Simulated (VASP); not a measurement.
# Ga3Sn (Pmm2) in VASP: notebook

The runs below take Ga3Sn through single point, with PBEsol.

Everything below comes from runs of VASP 6.6.1. Logs are shortened: lines on timing, memory, paths and dates and some standing lists are left out, and cuts for length are marked.

### 1 The cell of the first run

The structure is orthorhombic, space group Pmm2 (No. 25). The conventional cell has a = 4.375 Å, b = 4.375 Å, c = 4.375 Å, α = 90.00°, β = 90.00°, γ = 90.00°. Within 4.1 Å of Ga (site symmetry mm2) lie 8 Ga at 3.09 to 3.10 Å and 4 Sn at 3.09 Å. Ga (site symmetry mm2) has 8 Ga at 3.09 to 3.10 Å and 4 Sn at 3.09 to 3.10 Å within 4.1 Å. Ga (site symmetry mm2) has 8 Ga at 3.09 Å and 4 Sn at 3.09 Å within 4.1 Å. Sn (site symmetry mm2) has 12 Ga at 3.09 to 3.10 Å within 4.1 Å.

### 2 Single point, PBEsol

The input, INCAR:

```
SYSTEM = Ga3Sn
PREC = Accurate
ENCUT = 520
EDIFF = 1E-6
ISMEAR = -1
SIGMA = 0.05
LREAL = .FALSE.
LASPH = .TRUE.
NELM = 80
ALGO = Normal
ISIF = 2
LWAVE = .FALSE.
LCHARG = .FALSE.
GGA = PS
NBANDS = 34
```

The input, KPOINTS:

```
Automatic mesh
0
G
  5 5 5
  0 0 0
```

The input, POSCAR:

```
Ga3Sn
1.0
    4.3752430000      0.0000000000      0.0000000000
    0.0000000000      4.3752430000      0.0000000000
    0.0000000000      0.0000000000      4.3752430000
Ga Sn
3 1
Direct
    0.0000000000      0.5000000000      0.5000000000
    0.5022855873      0.0000000000      0.5000000000
    0.5000000000      0.5000000000      0.0000000000
    0.0000000000      0.0000000000      0.0000000000
```

Potentials or basis: VASP PAW PBE potentials, release 64 (Ga_d, Sn_d).

Started as:

```sh
cat potpaw_PBE.64/Ga_d/POTCAR potpaw_PBE.64/Sn_d/POTCAR > POTCAR
mpirun -np 1 vasp_std > vasp.out
```

OUTCAR:

```text
SYSTEM = Ga3Sn
   PREC = Accurate
   ENCUT = 520
   EDIFF = 1E-6
   ISMEAR = -1
   LREAL = .FALSE.
   LASPH = .TRUE.
   NELM = 80
   ISIF = 2
   GGA = PS

 ion  position               nearest neighbor table
   1  0.000  0.500  0.500-   4 3.09   4 3.09   4 3.09   4 3.09
   2  0.502  0.000  0.500-   4 3.09   4 3.09   4 3.10   4 3.10
   3  0.500  0.500  0.000-   4 3.09   4 3.09   4 3.09   4 3.09
   4  0.000  0.000  0.000-   2 3.09   2 3.09   3 3.09   1 3.09   1 3.09   1 3.09   3 3.09   1 3.09
                             3 3.09   3 3.09   2 3.10   2 3.10

  LATTYP: Found a simple cubic cell.
 ALAT       =     4.3752430000

  Lattice vectors:

 A1 = (   4.3752430000,   0.0000000000,   0.0000000000)
 A2 = (   0.0000000000,   4.3752430000,   0.0000000000)
 A3 = (   0.0000000000,   0.0000000000,   4.3752430000)

Analysis of symmetry for initial positions (statically):
=====================================================================
 Subroutine PRICEL returns:
 Original cell was already a primitive cell.

 Routine SETGRP: Setting up the symmetry group for a
 simple cubic supercell.

 Subroutine GETGRP returns: Found  4 space group operations
 (whereof  4 operations were pure point group operations)
 out of a pool of 48 trial point group operations.

The static configuration has the point symmetry C_2v.

Analysis of symmetry for dynamics (positions and initial velocities):
=====================================================================
 Subroutine PRICEL returns:
 Original cell was already a primitive cell.

 Routine SETGRP: Setting up the symmetry group for a
 simple cubic supercell.

 Subroutine GETGRP returns: Found  4 space group operations
 (whereof  4 operations were pure point group operations)
 out of a pool of 48 trial point group operations.

The dynamic configuration has the point symmetry C_2v.

 Subroutine INISYM returns: Found  4 space group operations
 (whereof  4 operations are pure point group operations),
 and found     1 'primitive' translations

----------------------------------------------------------------------------------------

                                     Primitive cell
[... 89 lines left out ...]
   ISPIN  =      1    spin polarized calculation?
   LNONCOLLINEAR =      F non collinear calculations
   LSORBIT =      F    spin-orbit coupling
   LASPH  =      T    aspherical Exc in radial PAW
   ENCUT  =  520.0 eV  38.22 Ry    6.18 a.u.   8.14  8.14  8.14*2*pi/ulx,y,z
   NELM   =     80;   NELMIN=  2; NELMDL= -5     # of ELM steps
   EDIFF  = 0.1E-05   stopping-criterion for ELM
   LREAL  =      F    real-space projection
   EDIFFG = 0.1E-04   stopping-criterion for IOM
   NSW    =      0    number of steps for IOM
   IBRION =     -1    ionic relax: 0-MD 1-quasi-New 2-CG
   NFREE  =      0    steps in history (QN), initial steepest desc. (CG)
   ISIF   =      2    stress and relaxation
   ISYM   =      2    0-nonsym 1-usesym 2-fastsym
   POTIM  = 0.5000    time-step for ionic-motion
   TEBEG  =    0.0;   TEEND  =   0.0 temperature during run
   PSTRESS=    0.0 pullay stress
   NELECT =      53.0000    total number of electrons
   NUPDOWN=      -1.0000    fix difference up-down
   EMIN   =  10.00;   EMAX   =-10.00  energy-range for DOS
   EFERMI =   0.00;   METHOD = LEGACY
   ISMEAR =    -1;   SIGMA  =   0.05  broadening in eV -4-tet -1-fermi 0-gaus
   EFERMI_NEDOS =   21; number of points for ismear=-14 and -15
   IALGO  =     38    algorithm
   IMIX   =      4    mixing-type and parameters
     AMIX     =   0.40;   BMIX     =  1.00
     AMIX_MAG =   1.60;   BMIX_MAG =  1.00
  volume/ion in A,a.u.               =      20.94       141.30
  Fermi-wavevector in a.u.,A,eV,Ry     =   1.405501  2.656012 26.877413  1.975434
  Thomas-Fermi vector in A             =   2.527956
   LORBIT       =      0    0 simple, 1 ext, 2 COOP (PROOUT), +10 PAW based schemes
   GGA     = PS    functional components
   LHFCALC =     F    Hartree Fock is set to
   AEXX    =    0.0000 exact exchange contribution
   IVDW    =     0    specifies the selected vdW correction
   LEPSILON=     F    determine dielectric tensor
   LRPA    =     F    only Hartree local field effects (RPA)
 non-spin polarized calculation
  energy-cutoff  :      520.00
  volume of cell :       83.75
 maximum number of plane-waves:      2301
 NGX is ok and might be reduce to    36
   NGX = 17   NGY = 17   NGZ = 17

 number of electron      52.9999993 magnetization

 Free energy of the ion-electron system (eV)
  ---------------------------------------------------
  ext. energy  EPLUGINS =         0.00000000
  ---------------------------------------------------
  free energy    TOTEN  =       -14.00670416 eV

  energy without entropy =      -13.98316354  energy(sigma->0) =      -13.99493385

 E-fermi :   6.3322     XC(G=0): -10.9447

 val. band max:        6.2999614836   @ k =   0.2000   0.2000   0.0000
 cond. band min:       6.4834038776   @ k =   0.2000   0.4000   0.4000
 fundamental gap:      0.1834423940
 Fermi energy:         6.3321876766

 k-point     1 :       0.0000    0.0000    0.0000
  band No.  band energies     occupation
      1     -15.0619      2.00000
      2     -15.0619      2.00000
      3     -15.0561      2.00000
      4     -15.0561      2.00000
      5     -15.0561      2.00000
      6      -8.6811      2.00000
[... 877 lines left out ...]
     33      12.8493      0.00000
     34      12.8848      0.00000

 [... further k-points ...]

------------------------ aborting loop because EDIFF is reached ----------------------------------------

  FORCE on cell =-STRESS in cart. coord.  units (eV):
  Direction    XX          YY          ZZ          XY          YZ          ZX
  --------------------------------------------------------------------------------------
  -------------------------------------------------------------------------------------
  Total       -0.8992593     -0.9002179     -0.8999263      0.0000000      0.0000000      0.0000000
  in kB      -17.2023974    -17.2207357    -17.2151574      0.0000000      0.0000000      0.0000000
  external PRESSURE =     -17.2127635 kB  Pullay stress =       0.0000000 kB

 VOLUME and BASIS-vectors are now :
 -----------------------------------------------------------------------------
  energy-cutoff  :      520.00
  volume of cell :       83.75
      direct lattice vectors                 reciprocal lattice vectors
     4.375243000  0.000000000  0.000000000     0.228558734  0.000000000  0.000000000
     0.000000000  4.375243000  0.000000000     0.000000000  0.228558734  0.000000000
     0.000000000  0.000000000  4.375243000     0.000000000  0.000000000  0.228558734

 POSITION                                       TOTAL-FORCE (eV/Angst)
 -----------------------------------------------------------------------------------
      0.00000      2.18762      2.18762         0.002969      0.000000      0.000000
      2.19762      0.00000      2.18762        -0.012466      0.000000      0.000000
      2.18762      2.18762      0.00000        -0.000940      0.000000      0.000000
      0.00000      0.00000      0.00000         0.010437      0.000000      0.000000
 -----------------------------------------------------------------------------------
    total drift:                                0.000145      0.000000      0.000007

  FREE ENERGIE OF THE ION-ELECTRON SYSTEM (eV)
  ---------------------------------------------------
  free  energy   TOTEN  =       -14.0067041594 eV

  energy  without entropy=      -13.9831635364  energy(sigma->0) =      -13.99493385
```

Wall time 53 s (1 thread of Intel Xeon Platinum 8259CL at 2.50GHz (Skylake/Cascade Lake), shared host); peak memory 0.23 GiB.

Results:

| Item | Value |
| --- | --- |
| Free energy | -14.0067 eV |
| Pressure | -1.7 GPa |
| Largest force | 0.012 eV/Å |
| Band gap on the k mesh | zero (an odd number of electrons rules out a gap without spin polarisation) |

Forces in eV/Å, atoms in the order of the input:
```
Ga   0.003  0.000  0.000
Ga  -0.012  0.000  0.000
Ga  -0.001  0.000  0.000
Sn   0.010  0.000  0.000
```

Levels at points of the mesh, in eV from the Fermi level:
```tsv
k point	band 22	band 23	band 24	band 25	band 26	band 27	band 28	band 29	band 30	band 31
(0.00, 0.00, 0.00)	-3.51	-3.00	-2.99	-2.99	-2.93	-2.93	3.96	3.96	3.96	3.99
```

Caveat: the PAW data sets were made with another functional, which shifts forces and pressure a little; spin-orbit coupling is left out, which moves the levels of the heavy elements.

### 3 Single point, PBEsol

The input, INCAR:

```
SYSTEM = Ga3Sn
  ALGO = Normal
  EDIFF = 1E-6
  ENCUT = 520
  GGA = PS
  ISIF = 2
  ISMEAR = -1
  LASPH = .TRUE.
  LCHARG = .FALSE.
  LREAL = .FALSE.
  LWAVE = .FALSE.
  NBANDS = 34
  NELM = 60
  PREC = Accurate
  SIGMA = 0.05
```

The input, KPOINTS:

```
k-points
0
G
  5 5 5
  0 0 0
```

POSCAR: that of step 2 with these lines changed.

```diff
@@ -9,3 +9,3 @@
     0.0000000000      0.5000000000      0.5000000000
-    0.5022855873      0.0000000000      0.5000000000
+    0.5045711747      0.0000000000      0.5000000000
     0.5000000000      0.5000000000      0.0000000000
```

Potentials or basis: VASP PAW PBE potentials, release 64 (Ga_d, Sn_d).

Started as:

```sh
cat potpaw_PBE.64/Ga_d/POTCAR potpaw_PBE.64/Sn_d/POTCAR > POTCAR
mpirun -np 1 vasp_std > vasp.out
```

Run time: 59 s. Hardware: 1 thread of Intel Xeon Platinum 8259CL at 2.50GHz (Skylake/Cascade Lake), shared host; peak memory 0.24 GiB.

It converged, with:

| Quantity | Value |
| --- | --- |
| Free energy | -14.0065 eV |
| Pressure | -1.7 GPa |
| Largest force | 0.025 eV/Å |
| Band gap on the k mesh | zero (an odd number of electrons rules out a gap without spin polarisation) |

Forces on the atoms (eV/Å):
```
Ga   0.006  0.000  0.000
Ga  -0.025  0.000  0.000
Ga  -0.002  0.000  0.000
Sn   0.021  0.000  0.000
```

Levels at points of the mesh, in eV from the Fermi level:
| k point | band 22 | band 23 | band 24 | band 25 | band 26 | band 27 | band 28 | band 29 | band 30 | band 31 |
| --- | --- | --- | --- | --- | --- | --- | --- | --- | --- | --- |
| (0.00, 0.00, 0.00) | -3.51 | -3.01 | -2.99 | -2.99 | -2.93 | -2.91 | 3.96 | 3.96 | 3.96 | 3.99 |

Caveat: the PAW data sets were made with another functional, which shifts forces and pressure a little; spin-orbit coupling is left out, which moves the levels of the heavy elements.
